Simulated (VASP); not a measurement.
# Li5TiAs3 (C2/c) in VASP: electric field gradients with r2SCAN

Aim: the electric field gradients of Li5TiAs3 with r2SCAN.

All numbers are computed with VASP 6.6.1; they aren't measurements. Logs are shortened: lines on timing, memory, paths and dates and some standing lists are left out, and cuts for length are marked.

### Step 1. The cell of the first run

It takes space group C2/c (No. 15, monoclinic). Conventional cell: a = 13.524 Å, b = 6.084 Å, c = 8.515 Å, α = 90.00°, β = 108.32°, γ = 90.00°. Li (site symmetry 1) has 4 As at 2.60 to 2.78 Å and 5 Li at 2.80 to 3.05 Å and 1 Ti at 3.13 Å within 3.4 Å. Li (site symmetry 1) has 4 As at 2.58 to 2.69 Å and 5 Li at 2.92 to 3.07 Å and 1 Ti at 3.13 Å within 3.4 Å. Li (site symmetry 2) has 4 As at 2.55 to 2.69 Å and 4 Li at 3.00 to 3.02 Å and 2 Ti at 3.02 to 3.07 Å within 3.4 Å. Ti (site symmetry 2) has 4 As at 2.45 to 2.56 Å and 6 Li at 3.02 to 3.13 Å within 3.2 Å. As (site symmetry -1) has 2 Ti at 2.56 Å and 6 Li at 2.66 to 2.69 Å within 3.4 Å. Within 3.2 Å of As (site symmetry 1) lie 1 Ti at 2.45 Å and 7 Li at 2.55 to 2.78 Å.

### Step 2. Electric field gradients, r2SCAN

The input, POSCAR:

```
Li5TiAs3
1.0
    6.7621690000     -3.0417620000      0.0000000000
    6.7621690000      3.0417620000      0.0000000000
   -2.6766110000      0.0000000000      8.0836820000
Li Ti As
10 2 6
Direct
    0.5841750000      0.0709610000      0.4233330000
    0.9290390000      0.4158250000      0.0766670000
    0.5733230000      0.0843360000      0.9036350000
    0.0709610000      0.5841750000      0.9233330000
    0.9156640000      0.4266770000      0.5963650000
    0.2693990000      0.7306010000      0.2500000000
    0.0843360000      0.5733230000      0.4036350000
    0.4266770000      0.9156640000      0.0963650000
    0.7306010000      0.2693990000      0.7500000000
    0.4158250000      0.9290390000      0.5766670000
    0.2347230000      0.7652770000      0.7500000000
    0.7652770000      0.2347230000      0.2500000000
    0.0000000000      0.0000000000      0.0000000000
    0.3127640000      0.3766810000      0.6731100000
    0.0000000000      0.0000000000      0.5000000000
    0.6872360000      0.6233190000      0.3268900000
    0.3766810000      0.3127640000      0.1731100000
    0.6233190000      0.6872360000      0.8268900000
```

The input, INCAR.step1:

```
SYSTEM = Li5TiAs3
ALGO = Normal
EDIFF = 1E-4
ENCUT = 520
GGA = PE
ISMEAR = -1
LASPH = .True.
LCHARG = .False.
LREAL = Auto
LWAVE = .True.
NBANDS = 57
NELM = 100
PREC = Accurate
SIGMA = 0.02
```

The input, INCAR.step2:

```
SYSTEM = Li5TiAs3
ALGO = Normal
EDIFF = 1E-8
ENCUT = 520
ISIF = 2
ISMEAR = -1
ISTART = 1
LASPH = .True.
LCHARG = .False.
LEFG = .True.
LMIXTAU = .True.
LREAL = Auto
LWAVE = .False.
METAGGA = R2SCAN
NBANDS = 57
NELM = 100
PREC = Accurate
SIGMA = 0.02
```

The input, KPOINTS:

```
k-points
0
Gamma
  5 5 4
  0 0 0
```

Potentials or basis: VASP PAW PBE potentials, release 64 (Li_sv, Ti_sv, As).

The run is started by

```console
> cat potpaw_PBE.64/Li_sv/POTCAR potpaw_PBE.64/Ti_sv/POTCAR potpaw_PBE.64/As/POTCAR > POTCAR
> cp INCAR.step1 INCAR
> mpirun -np 1 vasp_std > vasp.out
> cp INCAR.step2 INCAR
> mpirun -np 1 vasp_std > vasp.out
```

OUTCAR:

```text
SYSTEM = Li5TiAs3
   EDIFF = 1E-8
   ENCUT = 520
   ISIF = 2
   ISMEAR = -1
   ISTART = 1
   LASPH = .True.
   LREAL = Auto
   METAGGA = R2SCAN
   NELM = 100
   PREC = Accurate

 ion  position               nearest neighbor table
   1  0.584  0.071  0.423-  17 2.60  15 2.66  14 2.71
   2  0.929  0.416  0.077-  16 2.60  13 2.66  18 2.71
   3  0.573  0.084  0.904-  17 2.58  18 2.61  14 2.64  13 2.69
   4  0.071  0.584  0.923-  14 2.60  13 2.66  17 2.71
   5  0.916  0.427  0.596-  16 2.58  14 2.61  18 2.64  15 2.69
   6  0.269  0.731  0.250-  16 2.55  17 2.55  13 2.69  15 2.69
   7  0.084  0.573  0.404-  14 2.58  16 2.61  17 2.64  15 2.69
   8  0.427  0.916  0.096-  18 2.58  17 2.61  16 2.64  13 2.69
   9  0.731  0.269  0.750-  14 2.55  18 2.55  15 2.69  13 2.69
  10  0.416  0.929  0.577-  18 2.60  15 2.66  16 2.71
  11  0.235  0.765  0.750-  14 2.45  18 2.45  15 2.56  13 2.56
  12  0.765  0.235  0.250-  16 2.45  17 2.45  13 2.56  15 2.56
  13  0.000  0.000  0.000-  11 2.56  12 2.56   2 2.66   4 2.66   6 2.69   9 2.69   8 2.69   3 2.69

  14  0.313  0.377  0.673-  11 2.45   9 2.55   7 2.58   4 2.60   5 2.61   3 2.64   1 2.71
  15  0.000  0.000  0.500-  11 2.56  12 2.56   1 2.66  10 2.66   9 2.69   6 2.69   5 2.69   7 2.69

  16  0.687  0.623  0.327-  12 2.45   6 2.55   5 2.58   2 2.60   7 2.61   8 2.64  10 2.71
  17  0.377  0.313  0.173-  12 2.45   6 2.55   3 2.58   1 2.60   8 2.61   7 2.64   4 2.71
  18  0.623  0.687  0.827-  11 2.45   9 2.55   8 2.58  10 2.60   3 2.61   5 2.64   2 2.71

  LATTYP: Found a base centered monoclinic cell.
 ALAT       =    13.5243380000
 B/A-ratio  =     0.4498204644
 C/A-ratio  =     0.6296271096
 COS(beta)  =    -0.3143299934

  Lattice vectors:

 A1 = (   6.7621690000,  -3.0417620000,   0.0000000000)
 A2 = (   6.7621690000,   3.0417620000,   0.0000000000)
 A3 = (  -2.6766110000,   0.0000000000,   8.0836820000)

Analysis of symmetry for initial positions (statically):
=====================================================================
 Subroutine PRICEL returns:
 Original cell was already a primitive cell.

 Routine SETGRP: Setting up the symmetry group for a
 base centered monoclinic supercell.

 Subroutine GETGRP returns: Found  4 space group operations
 (whereof  2 operations were pure point group operations)
 out of a pool of  4 trial point group operations.

The static configuration has the point symmetry S_2 .
 The point group associated with its full space group is C_2h.

Analysis of symmetry for dynamics (positions and initial velocities):
=====================================================================
 Subroutine PRICEL returns:
 Original cell was already a primitive cell.

 Routine SETGRP: Setting up the symmetry group for a
 base centered monoclinic supercell.

 Subroutine GETGRP returns: Found  4 space group operations
 (whereof  2 operations were pure point group operations)
 out of a pool of  4 trial point group operations.

The dynamic configuration has the point symmetry S_2 .
 The point group associated with its full space group is C_2h.

 Subroutine INISYM returns: Found  4 space group operations
 (whereof  2 operations are pure point group operations),
 and found     1 'primitive' translations

----------------------------------------------------------------------------------------

                                     Primitive cell

  volume of cell :     332.5450

  direct lattice vectors                    reciprocal lattice vectors
     6.762169000 -3.041762000  0.000000000     0.073940773 -0.164378410  0.024482740
     6.762169000  3.041762000  0.000000000     0.073940773  0.164378410  0.024482740
    -2.676611000  0.000000000  8.083682000     0.000000000  0.000000000  0.123706004

  length of vectors
     7.414799097  7.414799097  8.515289844     0.181898059  0.181898059  0.123706004

  position of ions in fractional coordinates (direct lattice)
     0.584175000  0.070961000  0.423333000
     0.929039000  0.415825000  0.076667000
     0.573323000  0.084336000  0.903635000
     0.070961000  0.584175000  0.923333000
     0.915664000  0.426677000  0.596365000
     0.269399000  0.730601000  0.250000000
[... 10 lines left out ...]
     0.376681000  0.312764000  0.173110000
     0.623319000  0.687236000  0.826890000

  ion indices of the primitive-cell ions
   primitive index   ion index
[... 102 lines left out ...]
   NUPDOWN=      -1.0000    fix difference up-down
   EMIN   =  10.00;   EMAX   =-10.00  energy-range for DOS
   EFERMI =   0.00;   METHOD = LEGACY
   ISMEAR =    -1;   SIGMA  =   0.02  broadening in eV -4-tet -1-fermi 0-gaus
   EFERMI_NEDOS =   21; number of points for ismear=-14 and -15
   IALGO  =     38    algorithm
   IMIX   =      4    mixing-type and parameters
     AMIX     =   0.40;   BMIX     =  1.00
     AMIX_MAG =   1.60;   BMIX_MAG =  1.00
  volume/ion in A,a.u.               =      18.47       124.67
  Fermi-wavevector in a.u.,A,eV,Ry     =   1.034867  1.955615 14.571149  1.070949
  Thomas-Fermi vector in A             =   2.169183
   LORBIT       =      0    0 simple, 1 ext, 2 COOP (PROOUT), +10 PAW based schemes
   METAGGA = R2SCAN    functional components
   LHFCALC =     F    Hartree Fock is set to
   AEXX    =    0.0000 exact exchange contribution
   IVDW    =     0    specifies the selected vdW correction
   LEPSILON=     F    determine dielectric tensor
   LRPA    =     F    only Hartree local field effects (RPA)
 non-spin polarized calculation
  energy-cutoff  :      520.00
  volume of cell :      332.55
 maximum number of plane-waves:      8970
   NGX = 27   NGY = 27   NGZ = 31

 number of electron      83.9999997 magnetization

 Free energy of the ion-electron system (eV)
  ---------------------------------------------------
  ext. energy  EPLUGINS =         0.00000000
  ---------------------------------------------------
  free energy    TOTEN  =      -153.80145278 eV

  energy without entropy =     -153.80145278  energy(sigma->0) =     -153.80145278

 E-fermi :   2.5517     XC(G=0):  -9.0710

 val. band max:        2.1485405489   @ k =  -0.4000   0.2000   0.0000
 cond. band min:       2.9437069058   @ k =   0.0000   0.0000   0.0000
 fundamental gap:      0.7951663569
 Fermi energy:         2.5516988374

 k-point     1 :       0.0000    0.0000    0.0000
  band No.  band energies     occupation
      1     -57.1936      2.00000
      2     -57.1935      2.00000
      3     -44.8626      2.00000
      4     -44.8624      2.00000
      5     -44.8549      2.00000
      6     -44.8547      2.00000
[... 1357 lines left out ...]
     53       6.1022      0.00000
     54       6.5491      0.00000

 [... further k-points ...]

 [bands above 54 left out]

------------------------ aborting loop because EDIFF is reached ----------------------------------------

  FORCE on cell =-STRESS in cart. coord.  units (eV):
  Direction    XX          YY          ZZ          XY          YZ          ZX
  --------------------------------------------------------------------------------------
  -------------------------------------------------------------------------------------
  Total       -2.4951368     -2.3685280     -1.9668676      0.0000000      0.0000000     -0.2025183
  in kB      -12.0213844    -11.4113922     -9.4762223      0.0000000      0.0000000     -0.9757181
  external PRESSURE =     -10.9696663 kB  Pullay stress =       0.0000000 kB

 VOLUME and BASIS-vectors are now :
 -----------------------------------------------------------------------------
  energy-cutoff  :      520.00
  volume of cell :      332.55
      direct lattice vectors                 reciprocal lattice vectors
     6.762169000 -3.041762000  0.000000000     0.073940773 -0.164378410  0.024482740
     6.762169000  3.041762000  0.000000000     0.073940773  0.164378410  0.024482740
    -2.676611000  0.000000000  8.083682000     0.000000000  0.000000000  0.123706004

 POSITION                                       TOTAL-FORCE (eV/Angst)
 -----------------------------------------------------------------------------------
      3.29704     -1.56107      3.42209         0.037715     -0.003097     -0.010511
      8.88899     -1.56107      0.61975        -0.037715     -0.003097      0.010511
      2.02852     -1.48738      7.30470         0.028279      0.061975      0.004962
      1.95874      1.56107      7.46393         0.037715      0.003097     -0.010511
      7.48090     -1.48738      4.82083        -0.028279      0.061975     -0.004962
      6.09302      1.40287      2.02092        -0.000000     -0.095812     -0.000000
[... 10 lines left out ...]
      4.19880     -0.19442      1.39937         0.155619     -0.055710      0.034960
      6.64893      0.19442      6.68432        -0.155619      0.055710     -0.034960
 -----------------------------------------------------------------------------------
    total drift:                               -0.000000     -0.000000     -0.000000

  FREE ENERGIE OF THE ION-ELECTRON SYSTEM (eV)
  ---------------------------------------------------
  free  energy   TOTEN  =      -153.8014527820 eV

  energy  without entropy=     -153.8014527819  energy(sigma->0) =     -153.80145278

 Electric field gradients (V/A^2)
---------------------------------------------------------------------
 ion       V_xx      V_yy      V_zz      V_xy      V_xz      V_yz
---------------------------------------------------------------------
   1       0.252    -0.142    -0.111    -0.117     0.038    -0.010
   2       0.252    -0.142    -0.111     0.117     0.038     0.010
   3      -0.007     0.118    -0.111    -0.161     0.024    -0.052
   4       0.252    -0.142    -0.111     0.117     0.038     0.010
   5      -0.007     0.118    -0.111     0.161     0.024     0.052
   6      -0.118    -0.112     0.230     0.000    -0.099    -0.000
[... 10 lines left out ...]
  17     -14.501    -5.906    20.407    16.763   -12.275    -2.295
  18     -14.501    -5.906    20.407    16.763   -12.275    -2.295
---------------------------------------------------------------------

 Electric field gradients after diagonalization (V/A^2)
 (convention: |V_zz| > |V_xx| > |V_yy|)
----------------------------------------------------------------------
 ion       V_xx      V_yy      V_zz     asymmetry (V_yy - V_xx)/ V_zz
----------------------------------------------------------------------
   1      -0.174    -0.114     0.288       0.206
   2      -0.174    -0.114     0.288       0.206
   3      -0.129    -0.109     0.238       0.082
   4      -0.174    -0.114     0.288       0.206
   5      -0.129    -0.109     0.238       0.082
   6      -0.144    -0.112     0.256       0.127
[... 10 lines left out ...]
  17      26.242     2.731   -28.973       0.811
  18      26.242     2.731   -28.973       0.811
----------------------------------------------------------------------

           NMR quadrupolar parameters

 Cq : quadrupolar parameter    Cq=e*Q*V_zz/h
 eta: asymmetry parameters     (V_yy - V_xx)/ V_zz
 Q  : nuclear electric quadrupole moment in mb (millibarn)
----------------------------------------------------------------------
 ion       Cq(MHz)       eta       Q (mb)
----------------------------------------------------------------------
   1       0.001       0.206       1.000
   2       0.001       0.206       1.000
   3       0.001       0.082       1.000
   4       0.001       0.206       1.000
   5       0.001       0.082       1.000
   6       0.001       0.127       1.000
[... 10 lines left out ...]
  17      -0.070       0.811       1.000
  18      -0.070       0.811       1.000
----------------------------------------------------------------------
```

Wall time 75 min (1 thread of Intel Xeon Platinum 8488C (Sapphire Rapids), shared host); peak memory 0.75 GiB.

What came out:

- Free energy: -153.8015 eV
- Largest force: 0.169 eV/Å
- Band gap on the k mesh: 0.80 eV (least direct gap 0.94 eV)
- Largest electric field gradient by atom: Li +0.3, +0.2 (each value once); Ti -16.8; As -42.5, -29.0 (each value once) V/Å²

Forces in eV/Å, atoms in the order of the input:
```
Li   0.038 -0.003 -0.011
Li  -0.038 -0.003  0.011
Li   0.028  0.062  0.005
Li   0.038  0.003 -0.011
Li  -0.028  0.062 -0.005
Li   0.000 -0.096  0.000
Li   0.028 -0.062  0.005
Li  -0.028 -0.062 -0.005
Li   0.000  0.096  0.000
Li  -0.038  0.003  0.011
Ti   0.000 -0.114  0.000
Ti   0.000  0.114  0.000
As   0.000  0.000  0.000
As   0.156  0.056  0.035
As   0.000  0.000  0.000
As  -0.156 -0.056 -0.035
As   0.156 -0.056  0.035
As  -0.156  0.056 -0.035
```

Levels at points of the mesh, in eV from the valence-band top:
```
           k point  band 40  band 41  band 42  band 43  band 44  band 45
(0.00, 0.00, 0.00)    -0.66    -0.56    -0.15     0.80     1.24     1.70
(0.00, 0.00, 0.50)    -1.04    -0.63    -0.63     1.61     1.61     1.67
```

Electric field gradients, principal values (V/Å²):
| atom | least | middle | greatest (by size) |
| --- | --- | --- | --- |
| 1 Li | -0.114 | -0.174 | 0.288 |
| 2 Li | -0.114 | -0.174 | 0.288 |
| 3 Li | -0.109 | -0.129 | 0.238 |
| 4 Li | -0.114 | -0.174 | 0.288 |
| 5 Li | -0.109 | -0.129 | 0.238 |
| 6 Li | -0.112 | -0.144 | 0.256 |
| 7 Li | -0.109 | -0.129 | 0.238 |
| 8 Li | -0.109 | -0.129 | 0.238 |
| 9 Li | -0.112 | -0.144 | 0.256 |
| 10 Li | -0.114 | -0.174 | 0.288 |
| 11 Ti | 3.124 | 13.723 | -16.847 |
| 12 Ti | 3.124 | 13.723 | -16.847 |
| 13 As | 9.755 | 32.721 | -42.476 |
| 14 As | 2.731 | 26.242 | -28.973 |
| 15 As | 9.755 | 32.721 | -42.476 |
| 16 As | 2.731 | 26.242 | -28.973 |
| 17 As | 2.731 | 26.242 | -28.973 |
| 18 As | 2.731 | 26.242 | -28.973 |

Caveat: the cutoff is under 1.25 times the usual one of these potentials, so pressure, stress and relaxed cells hold a basis-set (Pulay) error; without QUAD_EFG the Cq values of the log hold for a quadrupole moment of 1 mb, not for the nuclei; the PAW data sets were made with another functional, which shifts forces and pressure a little. A k mesh can miss the band edges.
